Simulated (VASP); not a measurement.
# HgPt (P4/mmm) in VASP: a series of runs, part 2 of 2

VASP 6.6.1. Earlier steps stand in the parts before.

## 4. Single point, PBEsol (strain +0.030 along x and y, -0.015 along z)

Contents of INCAR:

```
SYSTEM = HgPt
  ALGO = Fast
  EDIFF = 1E-6
  ENCUT = 520
  GGA = PS
  ISIF = 2
  ISMEAR = 0
  LASPH = .True.
  LCHARG = .False.
  LREAL = .False.
  LWAVE = .False.
  NBANDS = 18
  NELM = 100
  PREC = Accurate
  SIGMA = 0.15
```

Contents of KPOINTS:

```
k-points
0
Gamma
  16 16 12
  0 0 0
```

Contents of POSCAR:

```
HgPt
1.0
    3.0601300000      0.0000000000      0.0000000000
    0.0000000000      3.0601300000      0.0000000000
    0.0000000000      0.0000000000      3.7676250000
Hg Pt
1 1
Direct
    0.0000000000      0.0000000000      0.0000000000
    0.5000000000      0.5000000000      0.5000000000
```

On the command line:

```
$ cat potpaw_PBE.64/Hg/POTCAR potpaw_PBE.64/Pt/POTCAR > POTCAR
$ mpirun -np 1 vasp_std > vasp.out
```

Wall time 45 s (1 thread of Intel Xeon 6975P-C (Granite Rapids), shared host); peak memory 0.31 GiB.

The run converged. Its results:

```
Free energy            : -7.5166 eV
Pressure               : -3.4 GPa
Band gap on the k mesh : zero (bands 11 and 12 overlap by 3.74 eV)
```

Stress tensor (GPa, compression positive):
```
-4.47  0.00  0.00
 0.00 -4.47  0.00
 0.00  0.00 -1.34
```

Levels at points of the mesh, in eV from the Fermi level:
| k point | band 7 | band 8 | band 9 | band 10 | band 11 | band 12 | band 13 | band 14 | band 15 | band 16 |
| --- | --- | --- | --- | --- | --- | --- | --- | --- | --- | --- |
| (0.00, 0.00, 0.00) | -3.64 | -2.85 | -1.25 | -1.25 | -1.06 | 2.14 | 6.88 | 7.70 | 7.70 | 14.76 |
| (0.50, 0.00, 0.00) | -3.79 | -3.71 | -3.68 | -2.45 | -1.77 | 0.41 | 9.06 | 10.10 | 10.30 | 10.69 |
| (0.50, 0.50, 0.00) | -1.62 | -1.51 | -1.51 | -0.36 | -0.36 | -0.33 | 3.56 | 4.48 | 9.53 | 10.26 |
| (0.00, 0.00, 0.50) | -5.93 | -4.16 | -2.31 | -2.31 | -2.02 | -1.26 | 13.08 | 13.08 | 13.41 | 13.61 |
| (0.50, 0.00, 0.50) | -3.26 | -1.71 | -1.55 | -1.23 | -1.21 | -1.11 | 2.51 | 2.74 | 13.09 | 13.33 |
| (0.50, 0.50, 0.50) | -4.34 | -4.34 | -1.52 | -0.32 | 1.19 | 4.41 | 5.73 | 5.73 | 6.05 | 6.05 |

Caveat: the cell differs from its parent crystal (strain +0.030 along x and y, -0.015 along z); the cell stands under tension; the PAW data sets were made with another functional, which shifts forces and pressure a little; spin-orbit coupling is left out, which moves the levels of the heavy elements.

## 5. Single point, PBEsol (strain -0.030 along x and y, +0.030 along z)

Contents of INCAR:

```
SYSTEM = HgPt
ALGO = Normal
EDIFF = 1E-6
ENCUT = 570
GGA = PS
GGA_COMPAT = .False.
ISIF = 2
ISMEAR = 0
LASPH = .True.
LCHARG = .False.
LREAL = .False.
LWAVE = .False.
NBANDS = 26
NELM = 120
PREC = Accurate
SIGMA = 0.15
```

KPOINTS is that of step 4.

Contents of POSCAR:

```
HgPt
1.0
    2.8818700000      0.0000000000      0.0000000000
    0.0000000000      2.8818700000      0.0000000000
    0.0000000000      0.0000000000      3.9397500000
Hg Pt
1 1
Direct
    0.0000000000      0.0000000000      0.0000000000
    0.5000000000      0.5000000000      0.5000000000
```

Potentials or basis: VASP PAW PBE potentials, release 64 (Hg_sv_GW, Pt_sv_GW).

On the command line:

```
$ cat potpaw_PBE.64/Hg_sv_GW/POTCAR potpaw_PBE.64/Pt_sv_GW/POTCAR > POTCAR
$ mpirun -np 1 vasp_std > vasp.out
```

Run time: 2 min. Hardware: 1 thread of AMD EPYC 9R45 (Zen 5), shared host; peak memory 0.43 GiB.

The run converged. Its results:

| Quantity | Value |
| --- | --- |
| Free energy | -7.5391 eV |
| Pressure | 9.0 GPa |
| Band gap on the k mesh | zero (bands 19 and 20 overlap by 4.10 eV) |

Stress tensor (GPa, compression positive):
```
10.00  0.00  0.00
 0.00 10.00  0.00
 0.00  0.00  6.92
```

Levels at points of the mesh, in eV from the Fermi level:
```tsv
k point	band 16	band 17	band 18	band 19	band 20	band 21	band 22	band 23
(0.00, 0.00, 0.00)	-3.32	-1.13	-1.13	-0.74	0.71	6.16	9.05	9.05
(0.50, 0.00, 0.00)	-4.12	-3.20	-2.39	-1.68	1.19	8.21	9.15	9.93
(0.50, 0.50, 0.00)	-1.66	-1.36	0.02	0.02	0.28	4.52	6.12	9.08
(0.00, 0.00, 0.50)	-4.78	-2.83	-2.16	-2.16	-0.88	13.93	13.93	14.77
(0.50, 0.00, 0.50)	-2.17	-1.63	-1.34	-1.15	-1.05	2.67	3.50	13.10
(0.50, 0.50, 0.50)	-4.62	-1.90	0.29	2.25	5.78	5.88	5.88	6.13
```

Caveat: the cell differs from its parent crystal (strain -0.030 along x and y, +0.030 along z); the cell stands under pressure; the PAW data sets were made with another functional, which shifts forces and pressure a little; spin-orbit coupling is left out, which moves the levels of the heavy elements.

## 6. Single point, PBEsol (strain -0.030 along x and y, +0.015 along z)

Contents of INCAR:

```
SYSTEM = HgPt
PREC = Accurate
ENCUT = 570
EDIFF = 1E-6
ISMEAR = 0
SIGMA = 0.15
LREAL = .False.
LASPH = .True.
NELM = 120
ALGO = Normal
ISIF = 2
LWAVE = .False.
LCHARG = .False.
GGA = PS
NBANDS = 26
GGA_COMPAT = .False.
```

Contents of KPOINTS:

```
Automatic mesh
0
Gamma
  16 16 12
  0 0 0
```

POSCAR, as its differences from that of step 5:

```diff
@@ -4,3 +4,3 @@
     0.0000000000      2.8818700000      0.0000000000
-    0.0000000000      0.0000000000      3.9397500000
+    0.0000000000      0.0000000000      3.8823750000
 Hg Pt
```

Potentials or basis: VASP PAW PBE potentials, release 64 (Hg_sv_GW, Pt_sv_GW).

On the command line:

```
$ cat potpaw_PBE.64/Hg_sv_GW/POTCAR potpaw_PBE.64/Pt_sv_GW/POTCAR > POTCAR
$ mpirun -np 1 vasp_std > vasp.out
```

Wall time 2 min (1 thread of Intel Xeon Platinum 8488C (Sapphire Rapids), shared host); peak memory 0.45 GiB.

Results (log left out):

- Free energy: -7.5097 eV
- Pressure: 12.4 GPa
- Band gap on the k mesh: zero (bands 19 and 20 overlap by 4.12 eV)

Stress tensor (GPa, compression positive):
```
13.13  0.00  0.00
 0.00 13.13  0.00
 0.00  0.00 11.07
```

Levels at points of the mesh, in eV from the Fermi level:
```csv
k point,band 17,band 18,band 19,band 20,band 21,band 22
"(0.00, 0.00, 0.00)",-1.17,-1.17,-0.81,0.85,6.51,8.90
"(0.50, 0.00, 0.00)",-3.30,-2.50,-1.77,1.13,8.47,9.43
"(0.50, 0.50, 0.00)",-1.40,-0.12,-0.12,0.21,4.59,6.08
"(0.00, 0.00, 0.50)",-2.83,-2.28,-2.28,-0.97,14.02,14.02
"(0.50, 0.00, 0.50)",-1.65,-1.43,-1.18,-1.08,2.80,3.52
"(0.50, 0.50, 0.50)",-1.93,0.22,2.19,5.71,5.99,5.99
```

Caveat: the cell differs from its parent crystal (strain -0.030 along x and y, +0.015 along z); the cell stands under pressure; the PAW data sets were made with another functional, which shifts forces and pressure a little; spin-orbit coupling is left out, which moves the levels of the heavy elements.

## 7. The runs side by side

```csv
potentials or basis,cell,cutoff (eV),gap on the mesh (eV),pressure (GPa)
"VASP PAW PBE potentials, release 64 (Hg, Pt)","a = 3.060, b = 3.060, c = 3.710 Å, 2 atoms",520,none,-0.9
"VASP PAW PBE potentials, release 64 (Hg, Pt)","a = 3.016, b = 3.016, c = 3.825 Å, 2 atoms",520,none,-1.2
"VASP PAW PBE potentials, release 64 (Hg, Pt)","a = 3.060, b = 3.060, c = 3.768 Å, 2 atoms",520,none,-3.4
"VASP PAW PBE potentials, release 64 (Hg_sv_GW, Pt_sv_GW)","a = 2.882, b = 2.882, c = 3.940 Å, 2 atoms",570,none,9.0
"VASP PAW PBE potentials, release 64 (Hg_sv_GW, Pt_sv_GW)","a = 2.882, b = 2.882, c = 3.882 Å, 2 atoms",570,none,12.4
```

Alike in all rows: task single point; level PBEsol; no spin polarisation; k mesh 16 × 16 × 12; smearing gaussian 0.15 eV.

Caveats: the PAW data sets were made with another functional, which shifts forces and pressure a little; spin-orbit coupling is left out, which moves the levels of the heavy elements; the cell stands under pressure (at least some runs); the cell stands under tension (at least some runs).

Absolute energies hang on the potentials; compare differences alone.
